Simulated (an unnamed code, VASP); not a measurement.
## VSe2: VASP beside the unnamed code

Wanted: the spread between two codes on one cell, functional and k mesh. Other levels of theory on this material are compared in a session of their own.

Main program and level: unnamed code; plane waves, with VASP 6.6.1 beside it; single point at PBEsol.

The database entry behind the starting cell differs from later determinations by our own check (c about 0.5 % long), so it need not match the best structure at ambient conditions.

## Step 1: The starting structure

The cell holds 6 atoms: 4 Se and 2 V. Its edges and angles: a = 3.355 Å, b = 3.355 Å, c = 24.201 Å, α = 90.0°, β = 90.0°, γ = 120.0°. It derives from VSe2. The (0 0 1) slab of VSe2, cut from the database cell (so at first; earlier steps may have moved the atoms). Vacuum lies along c.

## Step 2: VASP: single point, PBEsol

With cell and atoms fixed, the geometry can't cause a difference; cores, projectors, grids and the points listed under the comparison can.

Lines of VASP's logs that name or quote its potential files are left out.

INCAR

```
SYSTEM = VSe2
PREC = Normal
ENCUT = 350
EDIFF = 1E-06
NELM = 120
ISMEAR = 0
SIGMA = 0.05
LREAL = .FALSE.
ALGO = Normal
GGA = PS
NBANDS = 29
ISPIN = 2
MAGMOM = 0 0 0 0 2 2
LASPH = .TRUE.
LMAXMIX = 4
LORBIT = 11
LWAVE = .FALSE.
LCHARG = .FALSE.
KPAR = 4
IDIPOL = 3
LDIPOL = .TRUE.
DIPOL = 0.5 0.5 0.5
LVHAR = .TRUE.
LVACPOTAV = .TRUE.
```

POSCAR

```
VSe2
1.0
    3.3550020656      0.0000000000      0.0000000000
   -1.6775010328      2.9055170186      0.0000000000
    0.0000000000      0.0000000000     24.2010000000
Se V
4 2
Direct
    0.6666666700      0.3333333300      0.3099045500
    0.3333333300      0.6666666700      0.4366348500
    0.6666666700      0.3333333300      0.5633651500
    0.3333333300      0.6666666700      0.6900954500
    0.0000000000      0.0000000000      0.3732697000
    0.0000000000      0.0000000000      0.6267303000
```

KPOINTS

```
Automatic mesh
0
Gamma
6 6 1
0 0 0
```

The projector-augmented-wave data sets are Se and V (PBE family, release 64).

On the command line:

```console
> mpirun -np 4 vasp_std
```

Numbers of over 12 decimals in the logs are rounded to 6 here.

The program printed:

```text
[banner, memory and clock lines left out]
running    4 mpi-ranks, on    1 nodes
 distrk:  each k-point on    1 cores,    4 groups
 distr:  one band on    1 cores,    1 groups

 POSCAR found type information on POSCAR SeV
 POSCAR found :  2 types and       6 ions
|                                                                             |
|               ----> ADVICE to this user running VASP <----                  |
|                                                                             |
|     You enforced a specific xc type in the INCAR file but a different       |
|     [... a line on the potential file left out ...]
|     I HOPE YOU KNOW WHAT YOU ARE DOING!                                     |
|                                                                             |

 LDA part: xc-table for (Slater+PW92), standard interpolation
 POSCAR, INCAR and KPOINTS ok, starting setup
 FFT: planning ... GRIDC
 FFT: planning ... GRID_SOFT
 FFT: planning ... GRID
 WAVECAR not read
 entering main loop
       N       E                     dE             d eps       ncg     rms          rms(c)
DAV:   1     0.265293875324E+03    0.26529E+03   -0.93701E+03   812   0.717E+02
DAV:   2     0.334349047346E+01   -0.26195E+03   -0.24104E+03   883   0.198E+02
DAV:   3    -0.417065453043E+02   -0.45050E+02   -0.42617E+02  1131   0.949E+01
DAV:   4    -0.441552995787E+02   -0.24488E+01   -0.24015E+01  1084   0.272E+01
DAV:   5    -0.442380957524E+02   -0.82796E-01   -0.82736E-01  1142   0.474E+00    0.245E+01
DAV:   6    -0.484835986517E+02   -0.42455E+01   -0.28315E+01  1191   0.732E+01    0.308E+01
DAV:   7    -0.414916397507E+02    0.69920E+01   -0.66558E+01  1103   0.117E+02    0.143E+01
DAV:   8    -0.387935687710E+02    0.26981E+01   -0.85043E+00  1162   0.176E+01    0.753E+00
DAV:   9    -0.380906321223E+02    0.70294E+00   -0.56555E-01  1257   0.806E+00    0.458E+00
DAV:  10    -0.380015160733E+02    0.89116E-01   -0.12186E-01  1265   0.388E+00    0.317E+00
DAV:  11    -0.381570538306E+02   -0.15554E+00   -0.39145E-01  1152   0.818E+00    0.168E+00
DAV:  12    -0.383080267650E+02   -0.15097E+00   -0.52025E-02   905   0.104E+00    0.146E+00
DAV:  13    -0.384254650388E+02   -0.11744E+00   -0.27063E-02   930   0.624E-01    0.129E+00
DAV:  14    -0.385679477908E+02   -0.14248E+00   -0.49637E-02  1096   0.144E+00    0.736E-01
[...]
DAV:  25    -0.387599406662E+02   -0.11599E-03   -0.33331E-06   865   0.120E-02    0.220E-03
DAV:  26    -0.387600177389E+02   -0.77073E-04   -0.16671E-06   774   0.372E-03    0.282E-03
DAV:  27    -0.387600320273E+02   -0.14288E-04   -0.52855E-07   699   0.618E-03    0.135E-03
DAV:  28    -0.387600404333E+02   -0.84060E-05   -0.23892E-07   626   0.284E-03    0.989E-04
DAV:  29    -0.387600512660E+02   -0.10833E-04   -0.23767E-07   653   0.209E-03    0.962E-04
DAV:  30    -0.387600537496E+02   -0.24836E-05   -0.36132E-08   579   0.102E-03    0.591E-04
DAV:  31    -0.387600557022E+02   -0.19526E-05   -0.40860E-08   557   0.197E-03    0.219E-04
DAV:  32    -0.387600563287E+02   -0.62651E-06   -0.23083E-08   541   0.997E-04
|                                                                             |
|           W    W    AA    RRRRR   N    N  II  N    N   GGGG   !!!           |
|           W    W   A  A   R    R  NN   N  II  NN   N  G    G  !!!           |
|           W    W  A    A  R    R  N N  N  II  N N  N  G       !!!           |
|           W WW W  AAAAAA  RRRRR   N  N N  II  N  N N  G  GGG   !            |
|           WW  WW  A    A  R   R   N   NN  II  N   NN  G    G                |
|           W    W  A    A  R    R  N    N  II  N    N   GGGG   !!!           |
|                                                                             |
|     Did not find any points to average over, which means that no vacuum     |
|     field-free region was found. Please increase the size of  your cell     |
|     in the dimension of the dipole correction to obtain accurate            |
|     workfunction values.                                                    |
|                                                                             |

   1 F= -.38760056E+02 E0= -.38758153E+02  d E =-.380685E-02  mag=     1.2207
```

Parts of OUTCAR (step 2):

```text
ion  position               nearest neighbor table
   1  0.667  0.333  0.310-   5 2.47   5 2.47   5 2.47
   2  0.333  0.667  0.437-   5 2.47   5 2.47   5 2.47
   3  0.667  0.333  0.563-   6 2.47   6 2.47   6 2.47
   4  0.333  0.667  0.690-   6 2.47   6 2.47   6 2.47
   5  0.000  0.000  0.373-   2 2.47   1 2.47   2 2.47   1 2.47   2 2.47   1 2.47
   6  0.000  0.000  0.627-   3 2.47   4 2.47   3 2.47   4 2.47   3 2.47   4 2.47

  LATTYP: Found a hexagonal cell.
 ALAT       =     3.3550020656
 C/A-ratio  =     7.2134083756

 Subroutine GETGRP returns: Found 12 space group operations
 (whereof 12 operations were pure point group operations)

The static configuration has the point symmetry D_3d.

 Found      7 irreducible k-points:

   k-points           NKPTS =      7   k-points in BZ     NKDIM =      7   number of bands    NBANDS=     29

   dimension x,y,z NGX =    16 NGY =   16 NGZ =  112
   dimension x,y,z NGXF=    32 NGYF=   32 NGZF=  224

   ENCUT  =  350.0 eV  25.72 Ry    5.07 a.u.   5.12  5.12 36.92*2*pi/ulx,y,z

   NELECT =      34.0000    total number of electrons

 k-points in reciprocal lattice and weights: Automatic mesh
   0.00000000  0.00000000  0.00000000       0.028
   0.16666667 -0.00000000  0.00000000       0.167
   0.33333333 -0.00000000  0.00000000       0.167
   0.50000000 -0.00000000  0.00000000       0.083
   0.16666667  0.16666667  0.00000000       0.167
   0.33333333  0.16666667  0.00000000       0.333
   0.33333333  0.33333333  0.00000000       0.056

 dipolmoment           0.000000      0.000000     -0.000000 electrons x Angstroem

 average (electrostatic) potential at core
       1 -58.3936       2 -58.4709       3 -58.4709       4 -58.3936       5 -46.4799
       6 -46.4799

 E-fermi :  -0.2186

 spin component 1
 k-point     1 :       0.0000    0.0000    0.0000
  band No.  band energies     occupation
    ...
     13      -0.7059      1.00000
     14      -0.7059      1.00000
     15      -0.7025      1.00000
     16      -0.7025      1.00000
     17      -0.5059      1.00000
     18      -0.0254      0.00000
     19       0.5251      0.00000
     20       0.5251      0.00000
     21       0.6096      0.00000
     22       0.6096      0.00000
    ...

 k-point     2 :       0.1667   -0.0000    0.0000
  band No.  band energies     occupation
    ...
     14      -1.2396      1.00000
     15      -1.1996      1.00000
     16      -1.1338      1.00000
     17      -0.6813      1.00000
     18      -0.5175      1.00000
     19       0.3570      0.00000
     20       0.7076      0.00000
     21       0.7106      0.00000
     22       0.8058      0.00000
     23       1.8584      0.00000
    ...

 k-point     3 :       0.3333   -0.0000    0.0000
  band No.  band energies     occupation
    ...
     14      -1.8455      1.00000
     15      -1.5049      1.00000
     16      -1.4123      1.00000
     17      -1.1014      1.00000
     18      -0.9338      1.00000
     19       0.4007      0.00000
     20       0.4573      0.00000
     21       0.4680      0.00000
     22       0.6930      0.00000
     23       1.9868      0.00000
    ...

 k-point     4 :       0.5000   -0.0000    0.0000
  band No.  band energies     occupation
    ...
     14      -2.1986      1.00000
     15      -1.3939      1.00000
     16      -1.2464      1.00000
     17      -1.2402      1.00000
     18      -1.0756      1.00000
     19       0.1499      0.00000
     20       0.1500      0.00000
     21       0.6187      0.00000
     22       0.6293      0.00000
     23       2.5525      0.00000
    ...

 k-point     5 :       0.1667    0.1667    0.0000
  band No.  band energies     occupation
    ...
     14      -2.4989      1.00000
     15      -1.7354      1.00000
     16      -1.4759      1.00000
     17      -0.5445      1.00000
     18      -0.4369      1.00000
     19       0.2617      0.00000
     20       0.4463      0.00000
     21       0.5415      0.00000
     22       0.8008      0.00000
     23       1.7869      0.00000
    ...

 k-point     6 :       0.3333    0.1667    0.0000
  band No.  band energies     occupation
    ...
     13      -2.9898      1.00000
     14      -2.8391      1.00000
     15      -2.5720      1.00000
     16      -2.3517      1.00000
     17      -0.3586      0.99996
     18      -0.1945      0.24779
     19       0.2016      0.00000
     20       0.3256      0.00000
     21       0.4895      0.00000
     22       0.5577      0.00000
    ...

  Total       -2.6234473     -2.6234473      0.5529963      0.0000000      0.0000000      0.0000000
  in kB      -17.8169514    -17.8169514      3.7556342      0.0000000      0.0000000      0.0000000
  external PRESSURE =     -10.6260895 kB  Pullay stress =       0.0000000 kB

  energy-cutoff  :      350.00
  volume of cell :      235.91
      direct lattice vectors                 reciprocal lattice vectors
     3.355002066  0.000000000  0.000000000     0.298062410  0.172086412  0.000000000
    -1.677501033  2.905517019  0.000000000     0.000000000  0.344172825  0.000000000
     0.000000000  0.000000000 24.201000000     0.000000000  0.000000000  0.041320607

 POSITION                                       TOTAL-FORCE (eV/Angst)
 -----------------------------------------------------------------------------------
      1.67750      0.96851      7.50000        -0.000000      0.000000     -0.168176
     -0.00000      1.93701     10.56700        -0.000000     -0.000000      0.127190
      1.67750      0.96851     13.63400         0.000000      0.000000     -0.127190
     -0.00000      1.93701     16.70100         0.000000     -0.000000      0.168176
      0.00000      0.00000      9.03350        -0.000000     -0.000000      0.094051
      0.00000      0.00000     15.16750        -0.000000      0.000000     -0.094051
 -----------------------------------------------------------------------------------
    total drift:                               -0.000000      0.000000     -0.000000

  FREE ENERGIE OF THE ION-ELECTRON SYSTEM (eV)
  ---------------------------------------------------
  free  energy   TOTEN  =       -38.7600563287 eV

  energy  without entropy=      -38.7562494807  energy(sigma->0) =      -38.75815290

 vacuum level on the upper side and lower side of the slab         4.887         4.887

 total charge
# of ion       s       p       d       tot
------------------------------------------
    1        1.481   2.314   0.049   3.844
    2        1.482   2.306   0.051   3.840
    3        1.482   2.306   0.051   3.840
    4        1.481   2.314   0.049   3.844
    5        0.442   0.689   3.513   4.645
    6        0.442   0.689   3.513   4.645
--------------------------------------------------
tot          6.811  10.619   7.227  24.657

 magnetization (x)
# of ion       s       p       d       tot
------------------------------------------
    1       -0.001  -0.040   0.004  -0.038
    2       -0.001  -0.043   0.004  -0.040
    3       -0.001  -0.043   0.004  -0.040
    4       -0.001  -0.040   0.004  -0.038
    5        0.010   0.005   0.654   0.670
    6        0.010   0.005   0.654   0.670
--------------------------------------------------
tot          0.017  -0.156   1.324   1.184

[... 6 further parts left out ...]
```

(Part 1 of 2 ends here.)

[Lines on the potential files, build, host, timing and source positions are cut from VASP's logs without a mark.]

[Logs are printed without paths, hosts, clocks, repeated set-up lines and the standing remarks that a program may print on its own settings, such as how far it seeks lower states.]

[Hosts, paths, dates, database ids (printed as entryN), source tags and the programs' standing remarks are cut or masked in the printed files.]
